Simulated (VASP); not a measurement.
# K2Pt (Immm) in VASP: further runs

K2Pt is run at these levels: r2SCAN; tasks: single point.

Everything below comes from runs of VASP 6.6.1. Logs are shortened: lines on timing, memory, paths and dates and some standing lists are left out, and cuts for length are marked.

## (1) The cell of the first run

It takes space group Immm (No. 71, orthorhombic). Conventional cell: a = 5.308 Å, b = 5.388 Å, c = 7.563 Å, α = 90.00°, β = 90.00°, γ = 90.00°. K (site symmetry mm2) has 4 Pt at 3.26 to 3.29 Å and 6 K at 3.78 Å within 4.3 Å. Within 4.3 Å of Pt (site symmetry mmm) lie 8 K at 3.26 to 3.29 Å.

## (2) Single point, r2SCAN (strain +0.0150 x Voigt [0, 0, 0, 1, 0, 0])

POSCAR reads:

```
K2Pt
1.0
    0.0000000000      3.8098241136      3.8098241136
    3.7814631400      0.0283609736      3.7814631400
    3.7814631400      3.7814631400      0.0283609736
K Pt
2 1
Direct
    0.7500000000      0.7500000000      0.7500000000
    0.2500000000      0.2500000000      0.2500000000
    0.0000000000      0.0000000000      0.0000000000
```

INCAR.step1 reads:

```
PREC     = Accurate       # precision mode
ENCUT    = 520            # plane-wave cutoff, eV
ISMEAR   = 0              # smearing method
SIGMA    = 0.05           # smearing width, eV
LREAL    = False          # projectors in reciprocal space
LASPH    = True           # aspherical terms in the spheres
NELM     = 60             # most SCF steps
NBANDS   = 21             # bands
GGA      = PE             # functional
ALGO     = Normal         # electronic algorithm
EDIFF    = 1E-4           # SCF threshold, eV
LWAVE    = True           # write WAVECAR
LCHARG   = False          # write CHGCAR
```

INCAR.step2 reads:

```
PREC     = Accurate       # precision mode
ENCUT    = 520            # plane-wave cutoff, eV
EDIFF    = 1E-6           # SCF threshold, eV
ISMEAR   = 0              # smearing method
SIGMA    = 0.05           # smearing width, eV
LREAL    = False          # projectors in reciprocal space
LASPH    = True           # aspherical terms in the spheres
NELM     = 60             # most SCF steps
ALGO     = Normal         # electronic algorithm
ISIF     = 2              # what is computed and relaxed
LWAVE    = False          # write WAVECAR
LCHARG   = False          # write CHGCAR
METAGGA  = R2SCAN         # meta-GGA
LMIXTAU  = True         
NBANDS   = 21             # bands
ISTART   = 1
```

KPOINTS reads:

```
Automatic mesh
0
Gamma
  6 6 6
```

Potentials or basis: VASP PAW PBE potentials, release 64 (K_sv, Pt).

Launch:

```sh
> cat potpaw_PBE.64/K_sv/POTCAR potpaw_PBE.64/Pt/POTCAR > POTCAR
> cp INCAR.step1 INCAR
> mpirun -np 1 vasp_std > vasp.out
> cp INCAR.step2 INCAR
> mpirun -np 1 vasp_std > vasp.out
```

OUTCAR:

```text
PREC = Accurate
   ENCUT = 520
   EDIFF = 1E-6
   ISMEAR = 0
   LREAL = False
   LASPH = True
   NELM = 60
   ISIF = 2
   METAGGA = R2SCAN
   ISTART = 1

 ion  position               nearest neighbor table
   1  0.750  0.750  0.750-   3 3.26   3 3.26   3 3.29   3 3.29   2 3.78   2 3.78   2 3.78   2 3.78
                             2 3.78   2 3.78
   2  0.250  0.250  0.250-   3 3.26   3 3.26   3 3.29   3 3.29   1 3.78   1 3.78   1 3.78   1 3.78
                             1 3.78   1 3.78
   3  0.000  0.000  0.000-   1 3.26   1 3.26   2 3.26   2 3.26   1 3.29   2 3.29   1 3.29   2 3.29

  LATTYP: Found a body centered orthorhombic cell.
 ALAT       =     5.3076879847
 B/A-ratio  =     1.0151133502
 C/A-ratio  =     1.4249003148

  Lattice vectors:

 A1 = (  -3.7814631400,   3.7814631400,   0.0283609736)
 A2 = (  -3.7814631400,  -3.7814631400,  -0.0283609736)
 A3 = (   3.7814631400,   0.0283609736,   3.7814631400)

Analysis of symmetry for initial positions (statically):
=====================================================================
 Subroutine PRICEL returns:
 Original cell was already a primitive cell.

 Routine SETGRP: Setting up the symmetry group for a
 body centered orthorhombic supercell.

 Subroutine GETGRP returns: Found  8 space group operations
 (whereof  8 operations were pure point group operations)
 out of a pool of  8 trial point group operations.

The static configuration has the point symmetry D_2h.

Analysis of symmetry for dynamics (positions and initial velocities):
=====================================================================
 Subroutine PRICEL returns:
 Original cell was already a primitive cell.

 Routine SETGRP: Setting up the symmetry group for a
 body centered orthorhombic supercell.

 Subroutine GETGRP returns: Found  8 space group operations
 (whereof  8 operations were pure point group operations)
 out of a pool of  8 trial point group operations.

The dynamic configuration has the point symmetry D_2h.

 Subroutine INISYM returns: Found  8 space group operations
 (whereof  8 operations are pure point group operations),
 and found     1 'primitive' translations

----------------------------------------------------------------------------------------

                                     Primitive cell

  volume of cell :     108.1397

  direct lattice vectors                    reciprocal lattice vectors
[... 87 lines left out ...]
   ENCUT  =  520.0 eV  38.22 Ry    6.18 a.u.  10.02  9.94  9.94*2*pi/ulx,y,z
   NELM   =     60;   NELMIN=  2; NELMDL=  0     # of ELM steps
   EDIFF  = 0.1E-05   stopping-criterion for ELM
   LREAL  =      F    real-space projection
   EDIFFG = 0.1E-04   stopping-criterion for IOM
   NSW    =      0    number of steps for IOM
   IBRION =     -1    ionic relax: 0-MD 1-quasi-New 2-CG
   NFREE  =      0    steps in history (QN), initial steepest desc. (CG)
   ISIF   =      2    stress and relaxation
   ISYM   =      2    0-nonsym 1-usesym 2-fastsym
   POTIM  = 0.5000    time-step for ionic-motion
   TEBEG  =    0.0;   TEEND  =   0.0 temperature during run
   PSTRESS=    0.0 pullay stress
   NELECT =      28.0000    total number of electrons
   NUPDOWN=      -1.0000    fix difference up-down
   EMIN   =  10.00;   EMAX   =-10.00  energy-range for DOS
   EFERMI =   0.00;   METHOD = LEGACY
   ISMEAR =     0;   SIGMA  =   0.05  broadening in eV -4-tet -1-fermi 0-gaus
   EFERMI_NEDOS =   21; number of points for ismear=-14 and -15
   IALGO  =     38    algorithm
   IMIX   =      4    mixing-type and parameters
     AMIX     =   0.40;   BMIX     =  1.00
     AMIX_MAG =   1.60;   BMIX_MAG =  1.00
  volume/ion in A,a.u.               =      36.05       243.25
  Fermi-wavevector in a.u.,A,eV,Ry     =   1.043436  1.971808 14.813459  1.088759
  Thomas-Fermi vector in A             =   2.178145
   LORBIT       =      0    0 simple, 1 ext, 2 COOP (PROOUT), +10 PAW based schemes
   METAGGA = R2SCAN    functional components
   LHFCALC =     F    Hartree Fock is set to
   AEXX    =    0.0000 exact exchange contribution
   IVDW    =     0    specifies the selected vdW correction
   LEPSILON=     F    determine dielectric tensor
   LRPA    =     F    only Hartree local field effects (RPA)
 non-spin polarized calculation
 Gauss-broadening in eV      SIGMA  =   0.05
  energy-cutoff  :      520.00
  volume of cell :      108.14
 maximum number of plane-waves:      2928
   NGX = 21   NGY = 19   NGZ = 19

 number of electron      28.0000004 magnetization

 Free energy of the ion-electron system (eV)
  ---------------------------------------------------
  ext. energy  EPLUGINS =         0.00000000
  ---------------------------------------------------
  free energy    TOTEN  =       -63.61531585 eV

  energy without entropy =      -63.61531585  energy(sigma->0) =      -63.61531585

 E-fermi :   0.5090     XC(G=0):  -7.9969

 val. band max:        0.2493742400   @ k =   0.0000   0.5000   0.5000
 cond. band min:       1.7639166537   @ k =   0.5000   0.0000   0.0000
 fundamental gap:      1.5145424137
 Fermi energy:         0.5090374157

 k-point     1 :       0.0000    0.0000    0.0000
  band No.  band energies     occupation
      1     -30.9243      2.00000
      2     -30.8613      2.00000
      3     -13.7561      2.00000
      4     -13.7532      2.00000
      5     -13.7500      2.00000
      6     -13.5420      2.00000
[... 565 lines left out ...]
     20       7.5344      0.00000
     21       7.6206      0.00000

 [... further k-points ...]

------------------------ aborting loop because EDIFF is reached ----------------------------------------

  FORCE on cell =-STRESS in cart. coord.  units (eV):
  Direction    XX          YY          ZZ          XY          YZ          ZX
  --------------------------------------------------------------------------------------
  -------------------------------------------------------------------------------------
  Total       -0.0314278     -0.0320369     -0.0320369      0.0000000     -0.0951901      0.0000000
  in kB       -0.4656288     -0.4746527     -0.4746527      0.0000000     -1.4103184      0.0000000
  external PRESSURE =      -0.4716448 kB  Pullay stress =       0.0000000 kB

 VOLUME and BASIS-vectors are now :
 -----------------------------------------------------------------------------
  energy-cutoff  :      520.00
  volume of cell :      108.14
      direct lattice vectors                 reciprocal lattice vectors
     0.000000000  3.809824114  3.809824114    -0.132223952  0.131239654  0.131239654
     3.781463140  0.028360974  3.781463140     0.132223952 -0.133223125  0.133223125
     3.781463140  3.781463140  0.028360974     0.132223952  0.133223125 -0.133223125

 POSITION                                       TOTAL-FORCE (eV/Angst)
 -----------------------------------------------------------------------------------
      5.67219      5.71474      5.71474         0.020216      0.000000      0.000000
      1.89073      1.90491      1.90491        -0.020216     -0.000000     -0.000000
      0.00000      0.00000      0.00000        -0.000000      0.000000     -0.000000
 -----------------------------------------------------------------------------------
    total drift:                               -0.000000     -0.000000      0.000000

  FREE ENERGIE OF THE ION-ELECTRON SYSTEM (eV)
  ---------------------------------------------------
  free  energy   TOTEN  =       -63.6153158544 eV

  energy  without entropy=      -63.6153158544  energy(sigma->0) =      -63.61531585
```

OSZICAR.step1:

```text
N       E                     dE             d eps       ncg     rms          rms(c)
DAV:   1     0.190256004982E+03    0.19026E+03   -0.12764E+04  1932   0.116E+03
DAV:   2     0.427928986279E+01   -0.18598E+03   -0.17615E+03  2266   0.321E+02
DAV:   3    -0.829882935477E+01   -0.12578E+02   -0.12492E+02  3231   0.658E+01
DAV:   4    -0.876907602041E+01   -0.47025E+00   -0.46965E+00  2801   0.115E+01
DAV:   5    -0.878855210003E+01   -0.19476E-01   -0.19475E-01  2838   0.143E+00    0.545E+00
DAV:   6    -0.821924448315E+01    0.56931E+00   -0.23926E+00  2175   0.592E+00    0.532E+00
DAV:   7    -0.816684105075E+01    0.52403E-01   -0.23247E-01  3355   0.230E+00    0.302E+00
DAV:   8    -0.814496178946E+01    0.21879E-01   -0.86683E-02  2253   0.171E+00    0.405E-01
DAV:   9    -0.814902884369E+01   -0.40671E-02   -0.76809E-03  2636   0.374E-01    0.197E-01
DAV:  10    -0.815093258561E+01   -0.19037E-02   -0.15810E-03  2082   0.183E-01    0.686E-02
DAV:  11    -0.815164644928E+01   -0.71386E-03   -0.12454E-03  1759   0.138E-01    0.273E-02
DAV:  12    -0.815169215182E+01   -0.45703E-04   -0.16051E-04  1960   0.535E-02
   1 F= -.81516922E+01 E0= -.81516922E+01  d E =-.152236E-18
```

Run time: 8.6 min. Hardware: 1 thread of Oxide Virtual Turin-like, shared host; peak memory 0.28 GiB.

Results:

```yaml
Free_energy: -63.6153 eV
Pressure: 0.0 GPa
Largest_force: 0.020 eV/Å
Band_gap_on_the_k_mesh: 1.51 eV (least direct gap 1.58 eV)
```

Forces in eV/Å, atoms in the order of the input:
```
K    0.020  0.000  0.000
K   -0.020  0.000  0.000
Pt   0.000  0.000  0.000
```

Stress tensor (GPa, compression positive):
```
-0.05  0.00  0.00
 0.00 -0.05 -0.14
 0.00 -0.14 -0.05
```

Caveat: the cell differs from its parent crystal (strain +0.0150 x Voigt [0, 0, 0, 1, 0, 0]); the PAW data sets were made with another functional, which shifts forces and pressure a little; spin-orbit coupling is left out, which moves the levels of the heavy elements.

## (3) Single point, r2SCAN (strain -0.0100 x Voigt [0, 0, 0, 1, 0, 0])

POSCAR reads:

```
K2Pt
1.0
    0.0000000000      3.7625558243      3.7625558243
    3.7814631400     -0.0189073157      3.7814631400
    3.7814631400      3.7814631400     -0.0189073157
K Pt
2 1
Direct
    0.7500000000      0.7500000000      0.7500000000
    0.2500000000      0.2500000000      0.2500000000
    0.0000000000      0.0000000000      0.0000000000
```

INCAR.step1 reads:

```
ALGO = Normal
EDIFF = 1E-4
ENCUT = 520
GGA = PE
ISMEAR = 0
LASPH = T
LCHARG = F
LREAL = F
LWAVE = T
NBANDS = 21
NELM = 100
PREC = Accurate
SIGMA = 0.05
```

INCAR.step2 reads:

```
ALGO = Normal
EDIFF = 1E-7
ENCUT = 520
ISIF = 2
ISMEAR = 0
ISTART = 1
LASPH = T
LCHARG = F
LMIXTAU = T
LREAL = F
LWAVE = F
METAGGA = R2SCAN
NBANDS = 21
NELM = 100
PREC = Accurate
SIGMA = 0.05
```

KPOINTS reads:

```
k-points
0
Gamma
  6 6 6
```

Potentials or basis: VASP PAW PBE potentials, release 64 (K_sv, Pt).

Launch:

```sh
> cat potpaw_PBE.64/K_sv/POTCAR potpaw_PBE.64/Pt/POTCAR > POTCAR
> cp INCAR.step1 INCAR
> mpirun -np 1 vasp_std > vasp.out
> cp INCAR.step2 INCAR
> mpirun -np 1 vasp_std > vasp.out
```

It took 11 min on 1 thread of Oxide Virtual Turin-like, shared host; peak memory 0.28 GiB.

It converged, with:

- Free energy: -63.6157 eV
- Pressure: -0.1 GPa
- Largest force: 0.013 eV/Å
- Band gap on the k mesh: 1.52 eV (least direct gap 1.58 eV)

Forces in eV/Å, atoms in the order of the input:
```
K   -0.013  0.000  0.000
K    0.013  0.000  0.000
Pt   0.000  0.000  0.000
```

Stress tensor (GPa, compression positive):
```
-0.05  0.00  0.00
 0.00 -0.05  0.09
 0.00  0.09 -0.05
```

Levels at points of the mesh, in eV from the valence-band top:
```csv
k point,band 12,band 13,band 14,band 15,band 16,band 17
"(0.00, 0.00, 0.00)",-0.06,-0.05,-0.05,3.71,3.75,3.78
"(0.50, 0.00, 0.00)",-0.13,-0.06,-0.06,1.55,4.41,4.45
"(0.00, 0.50, 0.00)",-0.13,-0.06,-0.06,1.52,4.43,4.47
"(0.50, 0.50, 0.00)",-0.05,-0.05,0.00,1.88,3.95,4.41
"(0.00, 0.50, 0.50)",-0.05,-0.05,0.00,1.88,3.94,4.36
```

Caveat: the cell differs from its parent crystal (strain -0.0100 x Voigt [0, 0, 0, 1, 0, 0]); the PAW data sets were made with another functional, which shifts forces and pressure a little; spin-orbit coupling is left out, which moves the levels of the heavy elements. A k mesh can miss the band edges.

(Part 1 of 2 ends here.)
